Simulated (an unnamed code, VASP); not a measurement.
## Cross-check of LiBr between VASP and the unnamed code

Wanted: the spread between two codes on one cell, functional and k mesh. The cell is taken from a series of runs on this material, whose earlier steps may have relaxed, scaled, displaced or heated it; both programs get it as it stands.

Method: plane waves, with VASP 6.6.1 beside it; LDA, in the unnamed code.

**1. Set-up**

Symmetry: P6_3mc, No. 186, hexagonal system. The conventional cell has a = 4.043 Å, b = 4.043 Å, c = 6.493 Å, α = 90.00°, β = 90.00°, γ = 120.00°. Nearest to Li lie 4 Br at 2.46 to 2.47 Å. Nearest to Br lie 4 Li at 2.46 to 2.47 Å. Farther neighbours and most contacts between anions are not listed.

**2. The unnamed code: relaxation of cell and atoms, LDA**

The unnamed code runs on its default PAW (the set named soft_2) files.

The relaxed volume is the usual yardstick between codes: in a stiff, nearly cubic crystal its relative difference is about their pressure difference at one cell divided by the bulk modulus.

File input.yaml:

```yaml
crystal:
  lattice:
    - [4.0425753432, -2.819e-07, 0.0]
    - [-2.0212874275, 3.5009730849, 0.0]
    - [0.0, 0.0, 6.4929671756]
  atoms:
    - { symbol: Li, position: [0.6666666667, 0.3333333333, 0.8774457749] }
    - { symbol: Li, position: [0.3333333333, 0.6666666667, 0.3774457749] }
    - { symbol: Br, position: [0.6666666667, 0.3333333333, 0.4975522251] }
    - { symbol: Br, position: [0.3333333333, 0.6666666667, 0.9975522251] }
kpoints:
  mp_grid: { grid: [6, 6, 4] }
hamiltonian:
  xc: lda
scf:
  occupations: { method: fixed }
output:
  forces: true
  stress: true
  eigenvalues: true
relax:
  adjacent_minimum: "off"
  f_tol: 0.001
  max_steps: 60
  cell: { stress_tol: 0.01 }
```

The run is started by

```bash
dft run input.yaml --threads 2 --pin off --max-ram 5120MiB --backend cpu --events-out ev --progress --plain --runs-dir out
```

Numbers of over 12 decimals in the logs are rounded to 6 here.

Output:

```text
Engine: dft, aarch64-unknown-linux-gnu
Pseudopotentials: kind: paw
Pseudopotential: Li, paw, valence charge 3, recommended cutoff 420 eV (normal), Li.paw
Pseudopotential: Br, paw, valence charge 7, recommended cutoff 420 eV (normal), Br.paw
Functional definition: SPW92
  exchange = slater_x
  correlation = pw_c
Crystal: 4 atoms, lattice volume = 91.895 Å³
Basis set: ecut = 420 eV, 1785 PW (Γ)
Bands: 14, of which v1, the nominal top of the filled ones, is band 10 counted from 1 (9 counted from 0)
Symmetry: 12 space group operations
Space group: P63mc (ITA 186), of the structure as read, at distance tolerance 4.5e-5 Å
k-points: 21 of 144 (time reversal used)
Non-local potential: Li, projectors of the file, l = 0: 3, l = 1: 2, l = 2: 1
Non-local potential: Br, projectors of the file, l = 0: 2, l = 1: 2, l = 2: 2
PAW form: soft (Blöchl's): semilocal exchange-correlation on the pseudo side does not see the compensation charge
PAW frozen core: Br, regenerated for the run's functional, and the local potential with it (the file was generated under x = pbe(κ = 0.804, μ = 0.219515), c = pbe(β = 0.066725))
PAW one-centre angular grid: Li, 110 points (default); XC on 64 Gauss nodes
PAW one-centre angular grid: Br, 110 points (default); XC on 64 Gauss nodes
Initial density: superposition of atomic densities (neutral atoms: chi_scale 0, normalization atom), corrected by the library's trained network
Initial wavefunctions: pseudopotential atomic-orbital guess
Functional: x = slater, c = lda
SCF iter   1: F=—  HF=-5797.244590 eV  |F-HF|=—  |Δ(HF+E_count)|=         —  Δρ=4.67e-3  dr2=8.90e-3  ethr=1.77e-3  ⟨swp⟩=6.1  Hψ=1415  notcnv=0  defer=39
preconditioner: auto → Resta (q_TF=auto, 2.116 Å⁻¹)  ε∞=2.8  [insulator: Δε(μ)=4.823 eV  Ē_g=11.665 eV  n_scr=22 (ndim 8)  ℏωp=15.5 eV  f_vac=0.026  ε∞_Penn≈2.8]
SCF iter   2: F=—  HF=-5797.235945 eV  |F-HF|=—  |Δ(HF+E_count)|=   8.64e-3  Δρ=2.32e-3  dr2=2.82e-3  ethr=4.45e-5  ⟨swp⟩=2.0  Hψ=714  notcnv=0  defer=41
SCF iter   3: F=—  HF=-5797.234143 eV  |F-HF|=—  |Δ(HF+E_count)|=   1.80e-3  Δρ=3.75e-4  dr2=1.12e-4  ethr=1.41e-5  ⟨swp⟩=2.0  Hψ=535  notcnv=0  defer=41
SCF iter   4: F=—  HF=-5797.234156 eV  |F-HF|=—  |Δ(HF+E_count)|=   1.29e-5  Δρ=5.99e-5  dr2=6.60e-6  ethr=5.62e-7  ⟨swp⟩=1.0  Hψ=294  notcnv=0  defer=33
SCF iter   5: F=—  HF=-5797.234157 eV  |F-HF|=—  |Δ(HF+E_count)|=   5.36e-7  Δρ=1.59e-5  dr2=2.13e-7  ethr=3.30e-8  ⟨swp⟩=2.1  Hψ=424  notcnv=0  defer=7
SCF iter   6: F=-5797.234157 eV  HF=-5797.234157 eV  |F-HF|=5.23e-9  |Δ(HF+E_count)|=   2.49e-7  Δρ=2.31e-6  dr2=7.60e-9  ethr=5.00e-10  ⟨swp⟩=7.5  Hψ=1604  notcnv=0
SCF 1 converged in 6 iterations: F = -5797.234157 eV  dr2 = 7.60e-9
  greatest PAW one-centre occupation: 1.000 electrons in one spin orbital (limit 2), on the Li atom at site 1 (counted from 0), in its partial waves of l = 0
relax step   1: F+E_penalty+E_count = -5797.23415708 eV  Δ(F+E_penalty+E_count) = +0.000e0 eV  max|allowed force component| = 9.704e-4 eV/Å  Δτ_max = 0.0000 Å  P = +0.001 GPa  Ω = 91.895 Å³  (6 SCF iters, dr2 threshold 1.00e-7 eV, accepted)
[...]
relax step   2: F+E_penalty+E_count = -5797.23416390 eV  Δ(F+E_penalty+E_count) = -6.821e-6 eV  max|allowed force component| = 8.505e-4 eV/Å  Δτ_max = 0.0005 Å  P = +0.001 GPa  Ω = 91.897 Å³  energy of the carried Pulay correction = -2.792e-7 eV  (3 SCF iters, dr2 threshold 6.55e-10 eV, accepted)
[...]
relax step   3: F+E_penalty+E_count = -5797.23417268 eV  Δ(F+E_penalty+E_count) = -8.787e-6 eV  max|allowed force component| = 1.741e-4 eV/Å  Δτ_max = 0.0016 Å  P = -0.000 GPa  Ω = 91.900 Å³  energy of the carried Pulay correction = -7.592e-7 eV  (4 SCF iters, dr2 threshold 3.40e-10 eV, accepted)
[...]
relax step   4: F+E_penalty+E_count = -5797.23417568 eV  Δ(F+E_penalty+E_count) = -2.996e-6 eV  max|allowed force component| = 1.768e-4 eV/Å  Δτ_max = 0.0000 Å  P = -0.000 GPa  Ω = 91.900 Å³  stress off target by 7.59e-4 GPa  SCF on the basis re-selected at this cell (its energy is not comparable with the rows above)  (4 SCF iters)
basis re-selected at this cell: Δ(F+E_penalty+E_count) = -2.996e-6 eV, ΔP = -0.000 GPa vs the last step (what re-selecting the basis moved, of the pressure what is left beyond the Pulay correction that the steps carried, after the strain that the cell walked since its last selection, with what the two solves' SCF thresholds leave and, on support functions, any second-order correction that the steps lacked; it is no m [...]
SCF converged after 4 iterations
Free energy (F): -5797.234176 eV
Harris-Foulkes:  -5797.234176 eV  (|F-HF|=1.82e-12)
Internal energy: -5797.234176 eV  (E = F + TS)
E sigma→0 (E₀):  -5797.234176 eV
Fermi energy:    0.613536 eV
--- Per-component energies (eV) ---
  E_band       = -223.502555
  E_kinetic    = 314.144437
  E_local      = -727.427373  (includes V_loc(G=0)·N_el)
  E_nonlocal   = 78.080181
  E_hartree    = 199.313167
  E_xc         = -545.597643
  E_vxc        = -239.747200  (∫ρ·V_xc dr)
  E_paw        = -4358.359956  (= ΣΔE_a)
  E_vpaw       = -47.178978  (= ΣTr[D̂ρ^β])
  E_aug_tail   = 0.000036  (compensation charges beyond the density's cutoff)
  E_ewald      = -757.800048
  E_core_change = 0.413023  (= ΣΔE_core)
  E_smearing   = -0.000000  (= −TS)
  E_closure    = 0.000000  (closes the sum)
  Σ components = -5797.234176   (vs F -5797.234176, Δ=0.00e0)
--- Forces (eV/Å), atoms counted from 1 ---
  atom   1  Li    -0.00000000    -0.00000000     0.00017673
  atom   2  Li     0.00000000     0.00000000     0.00017673
  atom   3  Br     0.00000000     0.00000000    -0.00017685
  atom   4  Br     0.00000000    -0.00000000    -0.00017685
  max |Σ_I F_I| component: 2.38e-7 eV/Å
--- Stress (GPa, compression-positive) ---
       -0.000759      -0.000000       0.000000
       -0.000000      -0.000759      -0.000000
        0.000000      -0.000000       0.000541
  P = ⅓ Tr σ = -0.0003 GPa (-0.003 kbar)
--- Band table (eV; the first three rows and the last of 21) ---
  k-point 0: bands = [... 6 lower, 0.1085, 0.5284, 0.5284, 0.6135, 5.4286, 7.4263, 9.0425, 9.0425]
  k-point 1: bands = [... 6 lower, 0.1669, 0.1669, 0.4637, 0.4637, 5.9306, 7.3056, 9.0716, 9.0716]
  k-point 2: bands = [... 6 lower, 0.3121, 0.3121, 0.3121, 0.3121, 6.8080, 6.8080, 9.3063, 9.3063]
  k-point 20: bands = [... 6 lower, -1.1666, -1.1666, 0.0783, 0.0783, 7.9256, 7.9256, 8.4069, 8.4069]
--- Relaxed structure (3 steps of the walk, 3 accepted, 1 SCFs on fresh bases) ---
  F+E_penalty+E_count = -5797.23417568 eV   max|allowed force component| = 1.768e-4 eV/Å   (the final SCF, on the basis selected at the relaxed cell)
  cell:  # Å, volume = 91.8996 Å³
    - [4.045909, -2.8211364169924153e-7, 0]
    - [-2.022954, 3.503860, 0]
    - [0, 0, 6.482625]
  atoms:
    - { symbol: Li, position: [0.666667, 0.333333, 0.877764] }
    - { symbol: Li, position: [0.333333, 0.666667, 0.377764] }
    - { symbol: Br, position: [0.666667, 0.333333, 0.497234] }
    - { symbol: Br, position: [0.333333, 0.666667, 0.997234] }
```

It took 5.2 s on 2 threads of Arm Neoverse V2, shared host; peak memory 0.34 GiB.

**3. VASP: relaxation of cell and atoms, LDA**

The same cell, functional (in two slightly different forms) and mesh now go to VASP, with its own data sets.

Lines of VASP's logs that name or quote its potential files are left out.

File INCAR:

```
SYSTEM = LiBr
PREC = Accurate
ENCUT = 750
EDIFF = 1E-07
NELM = 120
ISMEAR = 0
SIGMA = 0.01
LREAL = .FALSE.
ALGO = Normal
GGA = CA
NBANDS = 16
LORBIT = 11
LWAVE = .FALSE.
LCHARG = .FALSE.
ISIF = 3
IBRION = 2
NSW = 80
EDIFFG = -0.005
LASPH = .TRUE.
GGA_COMPAT = .FALSE.
NELMIN = 4
EFERMI = MIDGAP
KPAR = 2
```

File POSCAR:

```
LiBr
1.0
    4.0425750000      0.0000000000      0.0000000000
   -2.0212870000      3.5009730000      0.0000000000
    0.0000000000      0.0000000000      6.4929670000
Li Br
2 2
Direct
    0.6666667491      0.3333333333      0.8774458580
    0.3333332509      0.6666666667      0.3774457810
    0.6666667491      0.3333333333      0.4975521976
    0.3333332509      0.6666666667      0.9975522746
```

File KPOINTS:

```
Automatic mesh
0
Gamma
6 6 4
0 0 0
```

Potentials, in the order of the species: Li_sv and Br (LDA family, release 64).

The run is started by

```bash
mpirun -np 2 vasp_std
```

Output:

```text
[banner, memory and clock lines left out]
running    2 mpi-ranks, on    1 nodes
 distrk:  each k-point on    1 cores,    2 groups
 distr:  one band on    1 cores,    1 groups

 POSCAR found type information on POSCAR LiBr
 POSCAR found :  2 types and       4 ions
 LDA part: xc-table for (Slater(with rela. corr.)+CA(PZ))
 , standard interpolation
 POSCAR, INCAR and KPOINTS ok, starting setup
 FFT: planning ... GRIDC
 FFT: planning ... GRID_SOFT
 FFT: planning ... GRID
 WAVECAR not read
 entering main loop
       N       E                     dE             d eps       ncg     rms          rms(c)
DAV:   1     0.149242142493E+03    0.14924E+03   -0.10653E+04   672   0.151E+03
DAV:   2     0.183438257075E+01   -0.14741E+03   -0.14250E+03   872   0.281E+02
DAV:   3    -0.142539977298E+02   -0.16088E+02   -0.16036E+02  1200   0.769E+01
DAV:   4    -0.147742718849E+02   -0.52027E+00   -0.51960E+00   984   0.157E+01
DAV:   5    -0.148028912982E+02   -0.28619E-01   -0.28619E-01  1024   0.289E+00    0.256E+00
DAV:   6    -0.146550878634E+02    0.14780E+00   -0.18993E-01   856   0.200E+00    0.162E+00
DAV:   7    -0.146240531989E+02    0.31035E-01   -0.10698E-01   936   0.145E+00    0.581E-01
DAV:   8    -0.146240173299E+02    0.35869E-04   -0.86935E-03   912   0.615E-01    0.829E-02
DAV:   9    -0.146241462561E+02   -0.12893E-03   -0.30722E-04   992   0.107E-01    0.423E-02
DAV:  10    -0.146242206104E+02   -0.74354E-04   -0.43333E-05   864   0.415E-02    0.842E-03
DAV:  11    -0.146242216176E+02   -0.10071E-05   -0.96642E-06  1088   0.167E-02    0.518E-03
DAV:  12    -0.146242217553E+02   -0.13772E-06   -0.42497E-07   912   0.409E-03    0.179E-03
DAV:  13    -0.146242217728E+02   -0.17511E-07   -0.16942E-07   768   0.243E-03
   1 F= -.14624222E+02 E0= -.14624222E+02  d E =-.146242E+02
 curvature:   0.00 expect dE= 0.000E+00 dE for cont linesearch  0.000E+00
 trial: gam= 0.00000 g(F)=  0.138E-06 g(S)=  0.134E-04 ort = 0.000E+00 (trialstep = 0.100E+01)
 search vector abs. value=  0.135E-04
 bond charge predicted
       N       E                     dE             d eps       ncg     rms          rms(c)
DAV:   1    -0.146242705013E+02   -0.48746E-04   -0.77278E-04   704   0.174E-01    0.324E-02
DAV:   2    -0.146242383327E+02    0.32169E-04   -0.79269E-05  1064   0.501E-02    0.153E-02
DAV:   3    -0.146242320627E+02    0.62700E-05   -0.19586E-05   816   0.216E-02    0.667E-03
DAV:   4    -0.146242317694E+02    0.29330E-06   -0.68722E-07  1104   0.547E-03    0.206E-03
DAV:   5    -0.146242317324E+02    0.36942E-07   -0.89252E-08   632   0.207E-03
   2 F= -.14624232E+02 E0= -.14624232E+02  d E =-.995963E-05
 trial-energy change:   -0.000010  1 .order   -0.000010   -0.000014   -0.000007
 step:   2.0557(harm=  2.0557)  dis= 0.00008  next Energy=   -14.624236 (dE=-0.139E-04)
 reached required accuracy - stopping structural energy minimisation
```

From OUTCAR (step 3):

```text
ion  position               nearest neighbor table
   1  0.667  0.333  0.877-   4 2.46   4 2.46   4 2.46   3 2.47
   2  0.333  0.667  0.377-   3 2.46   3 2.46   3 2.46   4 2.47
   3  0.667  0.333  0.498-   2 2.46   2 2.46   2 2.46   1 2.47
   4  0.333  0.667  0.998-   1 2.46   1 2.46   1 2.46   2 2.47

  LATTYP: Found a hexagonal cell.
 ALAT       =     4.0425750000
 C/A-ratio  =     1.6061463300

 Subroutine GETGRP returns: Found 12 space group operations
 (whereof  6 operations were pure point group operations)

The static configuration has the point symmetry C_3v.
 The point group associated with its full space group is C_6v.

 Found     21 irreducible k-points:

   k-points           NKPTS =     21   k-points in BZ     NKDIM =     21   number of bands    NBANDS=     16

   dimension x,y,z NGX =    36 NGY =   36 NGZ =   60
   dimension x,y,z NGXF=    72 NGYF=   72 NGZF=  120

   ENCUT  =  750.0 eV  55.12 Ry    7.42 a.u.   9.03  9.03 14.50*2*pi/ulx,y,z

   NELECT =      20.0000    total number of electrons

 k-points in reciprocal lattice and weights: Automatic mesh
   0.00000000  0.00000000  0.00000000       0.007
   0.16666667 -0.00000000  0.00000000       0.042
   0.33333333 -0.00000000  0.00000000       0.042
   0.50000000 -0.00000000  0.00000000       0.021
   0.16666667  0.16666667  0.00000000       0.042
   0.33333333  0.16666667  0.00000000       0.083
   0.33333333  0.33333333  0.00000000       0.014
   0.00000000  0.00000000  0.25000000       0.014
   0.16666667 -0.00000000  0.25000000       0.083
[...]
0.33333333  0.16666667  0.50000000       0.083
   0.33333333  0.33333333  0.50000000       0.014

 average (electrostatic) potential at core
       1 -66.1581       2 -66.1581       3 -70.2213       4 -70.2213

 E-fermi :   1.6620

 k-point     1 :       0.0000    0.0000    0.0000
  band No.  band energies     occupation
    ...
      6      -1.2482      2.00000
      7      -1.2482      2.00000
      8      -0.8301      2.00000
      9      -0.8301      2.00000
     10      -0.7560      2.00000
     11       4.0801      0.00000
     12       6.0676      0.00000
     13       7.6767      0.00000
     14       7.6767      0.00000
     15       8.1665      0.00000
    ...

 k-point     2 :       0.1667   -0.0000    0.0000
  band No.  band energies     occupation
    ...
      6      -1.7569      2.00000
      7      -1.4432      2.00000
      8      -1.3867      2.00000
      9      -0.9122      2.00000
     10      -0.8663      2.00000
     11       4.7764      0.00000
     12       6.6230      0.00000
     13       7.6415      0.00000
     14       8.0792      0.00000
     15       8.0868      0.00000
    ...

 k-point     3 :       0.3333   -0.0000    0.0000
  band No.  band energies     occupation
    ...
      6      -2.5030      2.00000
      7      -2.1802      2.00000
      8      -1.7653      2.00000
      9      -1.1981      2.00000
     10      -1.0965      2.00000
     11       5.6225      0.00000
     12       6.4360      0.00000
     13       6.9883      0.00000
     14       8.2058      0.00000
     15       8.5376      0.00000
    ...

  Total       -0.0045530     -0.0045530     -0.0157774     -0.0000000      0.0000000      0.0000000
  in kB       -0.0794321     -0.0794321     -0.2752558     -0.0000000      0.0000000      0.0000000
  external PRESSURE =      -0.1447067 kB  Pullay stress =       0.0000000 kB

  energy-cutoff  :      750.00
  volume of cell :       91.84
      direct lattice vectors                 reciprocal lattice vectors
     4.041953131 -0.000000000  0.000000000     0.247405145  0.142839377 -0.000000000
    -2.020976066  3.500434446 -0.000000000     0.000000000  0.285678825 -0.000000000
     0.000000000  0.000000000  6.490771226     0.000000000  0.000000000  0.154064897

 POSITION                                       TOTAL-FORCE (eV/Angst)
 -----------------------------------------------------------------------------------
      2.02098      1.16681      5.69534         0.000000     -0.000000      0.001344
     -0.00000      2.33362      2.44996        -0.000000      0.000000      0.001344
      2.02098      1.16681      3.22946        -0.000000      0.000000     -0.001344
     -0.00000      2.33362      6.47484         0.000000      0.000000     -0.001344
 -----------------------------------------------------------------------------------
    total drift:                                0.000036     -0.000021      0.000144

  FREE ENERGIE OF THE ION-ELECTRON SYSTEM (eV)
  ---------------------------------------------------
  free  energy   TOTEN  =       -14.6242317324 eV

  energy  without entropy=      -14.6242317324  energy(sigma->0) =      -14.62423173

 reached required accuracy - stopping structural energy minimisation

 total charge
# of ion       s       p       d       tot
------------------------------------------
    1        2.018   0.067   0.000   2.085
    2        2.018   0.067   0.000   2.085
    3        1.599   3.323   0.004   4.926
    4        1.599   3.323   0.004   4.926
--------------------------------------------------
tot          7.233   6.780   0.009  14.022

[... 3 further parts left out ...]
```

**4. Comparison**

Known differences besides the potentials themselves: the two LDA forms differ slightly; fixed occupations in the unnamed code, narrow Gaussian smearing in VASP; the cutoff is 420 eV in the unnamed code and 750 eV in VASP; VASP's log shows a relativistic correction to its local exchange, the unnamed code's none; the unnamed code adds a Pulay correction to the stress that steers its cell, VASP none. Total energies have different zeros and are not compared.

The two programs side by side:

| quantity | unnamed code | VASP | difference |
| --- | --- | --- | --- |
| volume (Å³) | 91.90 | 91.84 | +0.07 % |
| edge a after relaxation, in the typed setting (Å) | 4.046 | 4.042 | +0.10 % |
| edge c after relaxation, in the typed setting (Å) | 6.483 | 6.491 | -0.13 % |

(Part 1 of 2 ends here.)

[Lines on the potential files, build, host, timing and source positions are cut from VASP's logs without a mark.]

[Logs are printed without paths, hosts, clocks, repeated set-up lines and the standing remarks that a program may print on its own settings, such as how far it seeks lower states.]

[Hosts, paths, dates, database ids (printed as entryN), source tags and the programs' standing remarks are cut or masked in the printed files.]

[VASP runs that did not converge can be left out without a line of their own.]
